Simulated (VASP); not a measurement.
# SnS: what each functional gives, and what it costs, part 6 of 6

How far up the ladder of functionals must one climb to get the gap of SnS right? LASPH is on for some levels and off for others; the table marks which. The start is a cell from a database of measured crystal structures.

VASP 6.6.1, plane waves and PAW; the level of theory is named at each step.

So far, least gap on mesh and path (eV): step 2 (bands, level LDA, k 2×4×3) 0.720; step 6 (bands, level AM05, k 2×4×3) 0.740; step 8 (bands, level HSE06, k 2×4×3) 1.22; step 9 (bands, level B3LYP, k 2×4×3) 1.75; step 11 (bands, level PBE + SOC) 0.753.

## 12. Bands with TB-mBJ + SOC

This step: TB-mBJ, spin-orbit coupling; plane waves and PAW (Sn_d, S) (VASP 6.6.1).

The input, INCAR:

```
SYSTEM = SnS
PREC = Accurate
ENCUT = 400
EDIFF = 1E-06
NELM = 150
ISMEAR = 0
SIGMA = 0.02
LREAL = .FALSE.
ALGO = Normal
METAGGA = MBJ
LASPH = .TRUE.
LNONCOLLINEAR = .TRUE.
MAGMOM = 0 0 0 0 0 0 0 0 0 0 0 0 0 0 0 0 0 0 0 0 0 0 0 0
NBANDS = 98
GGA_COMPAT = .FALSE.
LSORBIT = .TRUE.
LORBIT = 11
LWAVE = .FALSE.
LCHARG = .FALSE.
KPAR = 4
NCORE = 2
```

The input, POSCAR:

```
SnS
1.0
   11.2000000000      0.0000000000      0.0000000000
    0.0000000000      3.9870000000      0.0000000000
    0.0000000000      0.0000000000      4.3340000000
Sn S
4 4
Direct
    0.1194000000      0.2500000000      0.1198000000
    0.3806000000      0.7500000000      0.6198000000
    0.6194000000      0.2500000000      0.3802000000
    0.8806000000      0.7500000000      0.8802000000
    0.8508000000      0.2500000000      0.4793000000
    0.6492000000      0.7500000000      0.9793000000
    0.3508000000      0.2500000000      0.0207000000
    0.1492000000      0.7500000000      0.5207000000
```

The input, KPOINTS:

```
Automatic mesh
0
Gamma
2 5 4
0 0 0
```

The input, KPOINTS_OPT:

```
Line mode
12
Line-mode
Reciprocal
  0.00000000   0.00000000   0.00000000 GAMMA
  0.00000000   0.50000000   0.00000000 X

  0.00000000   0.50000000   0.00000000 X
  0.00000000   0.50000000   0.50000000 S

  0.00000000   0.50000000   0.50000000 S
  0.00000000   0.00000000   0.50000000 Y

  0.00000000   0.00000000   0.50000000 Y
  0.00000000   0.00000000   0.00000000 GAMMA

  0.00000000   0.00000000   0.00000000 GAMMA
  0.50000000   0.00000000   0.00000000 Z

  0.50000000   0.00000000   0.00000000 Z
  0.50000000   0.50000000   0.00000000 U

  0.50000000   0.50000000   0.00000000 U
  0.50000000   0.50000000   0.50000000 R

  0.50000000   0.50000000   0.50000000 R
  0.50000000   0.00000000   0.50000000 T

  0.50000000   0.00000000   0.50000000 T
  0.50000000   0.00000000   0.00000000 Z

  0.00000000   0.00000000   0.50000000 Y
  0.50000000   0.00000000   0.50000000 T

  0.50000000   0.50000000   0.00000000 U
  0.00000000   0.50000000   0.00000000 X

  0.00000000   0.50000000   0.50000000 S
  0.50000000   0.50000000   0.50000000 R
```

The projector-augmented-wave data sets are Sn_d and S (PBE family, release 64).

The run is started by

```
$ mpirun -np 8 vasp_ncl
```

Numbers of over 12 decimals in the logs are rounded to 6 here.

The log of the run:

```text
[banner, memory and clock lines left out]
running    8 mpi-ranks, on    1 nodes
[...]
[... a notice as in an earlier step ...]

 LDA part: xc-table for (None), standard interpolation
 POSCAR, INCAR and KPOINTS ok, starting setup
[...]
entering main loop
       N       E                     dE             d eps       ncg     rms          rms(c)
DAV:   1     0.224742527406E+04    0.22474E+04   -0.29815E+04  3704   0.184E+03
DAV:   2     0.148545541319E+04   -0.76197E+03   -0.73890E+03  3528   0.558E+02
DAV:   3     0.131460685046E+04   -0.17085E+03   -0.16158E+03  4016   0.215E+02
DAV:   4     0.129722861343E+04   -0.17378E+02   -0.16934E+02  4232   0.679E+01
[...]
DAV:  34     0.130251359320E+04    0.56803E-04   -0.32825E-09  1878   0.483E-04    0.551E-04
DAV:  35     0.130251366713E+04    0.73929E-04   -0.24449E-09  1878   0.277E-04    0.219E-04
DAV:  36     0.130251366788E+04    0.74979E-06   -0.11948E-09  1878   0.235E-04
   1 F= 0.13025137E+04 E0= 0.13025137E+04  d E =-.501062E-23  mag=    -0.0000     0.0000     0.0000
 Start KPOINTS_OPT (optional k-point list driver)
k-point batch [1-18\144]
       N       E                     dE             ncg
DAV:   1     0.720128511130E+04   -0.13655E+05     3768
DAV:   2    -0.718173199740E+04   -0.14383E+05     3528
DAV:   3    -0.103254015144E+05   -0.31437E+04     3986
DAV:   4    -0.106266073106E+05   -0.30121E+03     4168
[...]
DAV:   9    -0.106403330531E+05   -0.40494E-04     5118
DAV:  10    -0.106403330549E+05   -0.18267E-05     2848
DAV:  11    -0.106403330553E+05   -0.36252E-06     2340
[...]
k-point batch [127-144\144]
       N       E                     dE             ncg
DAV:   1     0.697635067740E+04   -0.31786E+05     3800
DAV:   2    -0.746736787540E+04   -0.14444E+05     3552
DAV:   3    -0.105777497189E+05   -0.31104E+04     4036
DAV:   4    -0.108562685563E+05   -0.27852E+03     4128
[...]
DAV:   9    -0.108695817827E+05   -0.46247E-04     5216
DAV:  10    -0.108695817848E+05   -0.20988E-05     2832
DAV:  11    -0.108695817851E+05   -0.34424E-06     2432
```

Wall time 7.2 min (8 MPI ranks of AMD EPYC 9R45, shared host); peak memory 4.7 GiB; 57 min of CPU time.

Parts of OUTCAR (step 12):

```text
  Total     -354.0699255   -350.8849484   -350.7672374      0.0000000      0.0000000      0.0000000
  in kB    -2931.2067810  -2904.8395982  -2903.8651146      0.0000000      0.0000000      0.0000000
  external PRESSURE =   -2913.3038313 kB  Pullay stress =       0.0000000 kB

 POSITION                                       TOTAL-FORCE (eV/Angst)
 -----------------------------------------------------------------------------------
      1.33728      0.99675      0.51921        -2.609224      0.000000     -1.990402
      4.26272      2.99025      2.68621         2.609224     -0.000000     -1.990402
      6.93728      0.99675      1.64779        -2.609224      0.000000      1.990402
      9.86272      2.99025      3.81479         2.609224      0.000000      1.990402
      9.52896      0.99675      2.07729        -0.155231      0.000000      0.165250
      7.27104      2.99025      4.24429         0.155231     -0.000000      0.165250
      3.92896      0.99675      0.08971        -0.155231      0.000000     -0.165250
      1.67104      2.99025      2.25671         0.155231      0.000000     -0.165250
 -----------------------------------------------------------------------------------
    total drift:                                0.000000     -0.000000     -0.000000

  FREE ENERGIE OF THE ION-ELECTRON SYSTEM (eV)
  ---------------------------------------------------
  free  energy   TOTEN  =      1302.5136678818 eV

  energy  without entropy=     1302.5136678818  energy(sigma->0) =     1302.51366788

 magnetization (y)
# of ion       s       p       d       tot
------------------------------------------
    1        0.000   0.000   0.000   0.000
    2       -0.000  -0.000  -0.000  -0.000
    3       -0.000  -0.000  -0.000  -0.000
    4        0.000   0.000   0.000   0.000
    5        0.000  -0.000   0.000  -0.000
    6       -0.000   0.000   0.000   0.000
    7       -0.000   0.000   0.000   0.000
    8        0.000  -0.000   0.000  -0.000
--------------------------------------------------
tot          0.000   0.000   0.000   0.000

[... 4 parts as in an earlier step ...]

[... 1 further part left out ...]
[key lines of the parts left out:]
E-fermi :   6.4338
```

Electronic bands along the path, in eV, zero at the valence-band top; v1 is the highest filled band, c1 the lowest empty one:

```csv
point,v4,v3,v2,v1,c1,c2,c3,c4
Γ,-1.03,-1.03,-0.71,-0.71,1.21,1.21,3.25,3.25
0.45 of the way,-0.82,-0.82,-0.43,-0.43,1.53,1.53,1.77,1.77
X,-1.02,-1.02,-1.02,-1.02,1.55,1.55,1.55,1.55
0.45 of the way,-1.04,-1.04,-0.99,-0.99,1.50,1.50,1.63,1.63
S,-1.64,-1.64,-1.64,-1.64,2.97,2.97,2.97,2.97
0.55 of the way,-1.03,-1.03,-0.96,-0.96,1.76,1.76,1.90,1.90
Y,-0.07,-0.07,-0.07,-0.07,1.75,1.75,1.75,1.75
0.45 of the way,-0.65,-0.65,-0.30,-0.30,1.61,1.61,1.82,1.82
Γ,-1.03,-1.03,-0.71,-0.71,1.21,1.21,3.25,3.25
0.55 of the way,-0.92,-0.92,-0.74,-0.74,1.92,1.92,3.06,3.06
Z,-0.81,-0.81,-0.81,-0.81,2.81,2.81,2.81,2.81
0.55 of the way,-0.62,-0.62,-0.61,-0.61,1.85,1.85,1.85,1.85
U,-1.13,-1.13,-1.13,-1.13,1.85,1.85,1.85,1.85
0.45 of the way,-1.65,-1.65,-1.61,-1.61,2.41,2.41,2.50,2.50
R,-1.85,-1.85,-1.85,-1.85,2.82,2.82,2.82,2.82
0.55 of the way,-1.34,-1.34,-1.34,-1.34,2.64,2.64,2.64,2.64
T,-0.07,-0.07,-0.07,-0.07,1.72,1.72,1.72,1.72
0.45 of the way,-0.78,-0.78,-0.78,-0.78,2.18,2.18,2.18,2.18
Z,-0.81,-0.81,-0.81,-0.81,2.81,2.81,2.81,2.81
jump to Y,-0.07,-0.07,-0.07,-0.07,1.75,1.75,1.75,1.75
0.55 of the way,-0.07,-0.07,-0.07,-0.07,1.72,1.72,1.72,1.72
T,-0.07,-0.07,-0.07,-0.07,1.72,1.72,1.72,1.72
jump to U,-1.13,-1.13,-1.13,-1.13,1.85,1.85,1.85,1.85
0.55 of the way,-1.07,-1.07,-1.07,-1.07,1.64,1.64,1.64,1.64
X,-1.02,-1.02,-1.02,-1.02,1.55,1.55,1.55,1.55
jump to S,-1.64,-1.64,-1.64,-1.64,2.97,2.97,2.97,2.97
```

Of the projections kept (Sn, S), the largest for each band there; the rest of the weight can lie on other orbitals:

```csv
point,v4,v3,v2,v1,c1,c2,c3,c4
Γ,S 0.71,S 0.71,S 0.65,S 0.65,Sn 0.91,Sn 0.91,Sn 0.74,Sn 0.74
X,Sn 0.55,Sn 0.55,Sn 0.55,Sn 0.55,Sn 0.76,Sn 0.76,Sn 0.76,Sn 0.76
S,S 0.62,S 0.62,S 0.62,S 0.62,Sn 0.66,Sn 0.66,Sn 0.66,Sn 0.66
Y,Sn 0.59,Sn 0.59,Sn 0.59,Sn 0.59,Sn 0.75,Sn 0.75,Sn 0.76,Sn 0.75
Γ,S 0.71,S 0.71,S 0.65,S 0.65,Sn 0.91,Sn 0.91,Sn 0.74,Sn 0.74
Z,S 0.67,S 0.67,S 0.67,S 0.67,Sn 0.71,Sn 0.71,Sn 0.71,Sn 0.71
```

The gap is 1.08 eV, indirect. Against TB-mBJ that is -0.01 eV, on another mesh; this run took 3.5 times the core time. The gap lies -0.01 eV from the measured 1.09 eV.

## 13. The ladder as a table

This step: ladder of functionals on one cell; plane waves and PAW (VASP 6.6.1).

Derived from the runs above.

A gap of 0 means none; cost is the wall time of each run, as given at its step, times its ranks, without the set-up around it; LASPH differs between rows, which moves results and costs too. Results by level, by row:

```csv
level,gap (eV),least direct gap (eV),pressure (GPa),cost (core minutes),LASPH
LDA,0.72,0.852,-2.29,9.33,off
PBEsol,0.708,0.845,-0.9,9.47,off
PBE,0.766,0.913,2.17,8.93,off
TB-mBJ,1.094,1.315,-,16.1,on
AM05,0.74,0.879,-0.5,9.6,off
HSE06,1.219,1.382,-,336,on
B3LYP,1.747,1.949,-,345,on
PBE + SOC,0.753,0.897,2.22,35.5,on
TB-mBJ + SOC,1.08,1.301,-,57.2,on
```

## 14. Summary of results

| Quantity | Value |
| --- | --- |
| gap, LDA | 0.720 eV |
| gap, PBEsol | 0.708 eV |
| gap, PBE | 0.766 eV |
| gap, TB-mBJ | 1.09 eV |
| gap, AM05 | 0.740 eV |
| gap, HSE06 | 1.22 eV |
| gap, B3LYP | 1.75 eV |
| gap, PBE + SOC | 0.753 eV |
| gap, TB-mBJ + SOC | 1.08 eV |

**Reading.** For SnS, without spin-orbit coupling, the functional decides between a gap of 0.708 eV (PBEsol) and 1.75 eV (B3LYP), while across these levels the cost spans a factor of 39. The cheapest level with spin-orbit coupling whose gap lies within 0.15 eV of experiment (a bound picked here) is TB-mBJ + SOC, at 57 core minutes. HSE06 moves the gap by +0.45 eV from PBE, at about 38 times the core time, though on fewer points of the path. Spin-orbit coupling changes the PBE gap by -0.01 eV (the two runs use different meshes). Adding the spin-orbit shift of PBE (-0.01 eV) to levels run without it gives estimates of 1.21 eV for HSE06 and 1.73 eV for B3LYP; the shift need not carry over unchanged. TB-mBJ lands -0.12 eV from HSE06 at 4.8 % of its cost. All levels use one geometry, and one mesh but for spin-orbit runs, kept coarse to afford the hybrids, so no gap here is fully converged. Costs come from a shared host, and the hybrids use PRECFOCK = Fast. Not obtained: the dielectric constant with PBE, because the run hit its time limit. These are single-particle gaps of a static lattice, without excitons or temperature. LASPH is on for some levels and off for others, so differences between them are not the functional's alone. The spin-orbit shifts include the switch to LASPH.

Computed beside measured:

| quantity | measured | PBE + spin-orbit | TB-mBJ + spin-orbit | HSE06 plus the spin-orbit shift of PBE | B3LYP plus the spin-orbit shift of PBE |
| --- | --- | --- | --- | --- | --- |
| band gap (least gap) (eV) | 1.09 | 0.75 (-0.34 eV) | 1.08 (-0.01 eV) | 1.21 (+0.12 eV) | 1.73 (+0.64 eV) |

Measured values from arxiv:2409.17412 (2024).

**Verdict.** For the band gap, of the levels listed nearest comes TB-mBJ + spin-orbit (-0.01 eV, good agreement) and farthest B3LYP plus the spin-orbit shift of PBE (+0.64 eV, a clear miss). An optical gap can lie under the band gap by the exciton's binding. Zero-point and thermal motion shift the measured gap. No cell relaxation is part of this session.

[Lines on the potential files, build, host, timing and source positions are cut from VASP's logs without a mark.]

[Logs are printed without paths, hosts, clocks, repeated set-up lines and the standing remarks that a program may print on its own settings, such as how far it seeks lower states.]

[Hosts, paths, dates, database ids (printed as entryN), source tags and the programs' standing remarks are cut or masked in the printed files.]

[A measured line is paired with the nearest computed mode of its activity, which favours agreement.]

[In band tables of VASP the shares of atoms and orbitals are scaled to a sum of 1 inside the atoms' spheres.]
